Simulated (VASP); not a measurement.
**C: single point with PBE+D3(BJ)**

C, a slab with vacuum:

```
C
1.0
     2.46565    0.00000    0.00000
    -1.23283    2.13532    0.00000
     0.00000    0.00000   17.50007
C
4
Direct
  0.66667 0.33333 0.25714
  0.33333 0.66667 0.25714
  0.66667 0.33333 0.45486
  0.00000 0.00000 0.45486
```

```json
{
  "Program": "VASP 6.6.1",
  "Task": "single point",
  "Functional": "PBE",
  "Dispersion": "D3(BJ)",
  "Potentials or basis": "VASP PAW PBE potentials, release 64 (C)",
  "Cutoff": "520 eV",
  "k mesh": "15 × 15 × 1",
  "Occupations": "gaussian, width 0.1 eV",
  "Spin": "no spin polarisation",
  "Dipole correction": "yes",
  "Further INCAR settings": "ALGO = Normal; EDIFF = 1e-07; NBANDS = 16"
}
```

* Largest force: 0.017 eV/Å
* Band gap on the k mesh: zero (filled and empty bands touch)
* Dispersion energy per atom: -0.117 eV

Forces on the atoms (eV/Å):
```
C    0.000  0.000  0.017
C    0.000  0.000  0.001
C    0.000  0.000 -0.017
C    0.000  0.000 -0.001
```

Levels at points of the mesh, in eV from the Fermi level:
```
           k point  band 6  band 7  band 8  band 9  band 10  band 11
(0.00, 0.00, 0.00)   -3.03   -3.03   -3.03    3.39     3.85     4.77
```

Run time: 85 s on 1 thread of Intel Xeon 8259CL (shared host), peak memory 0.21 GiB.
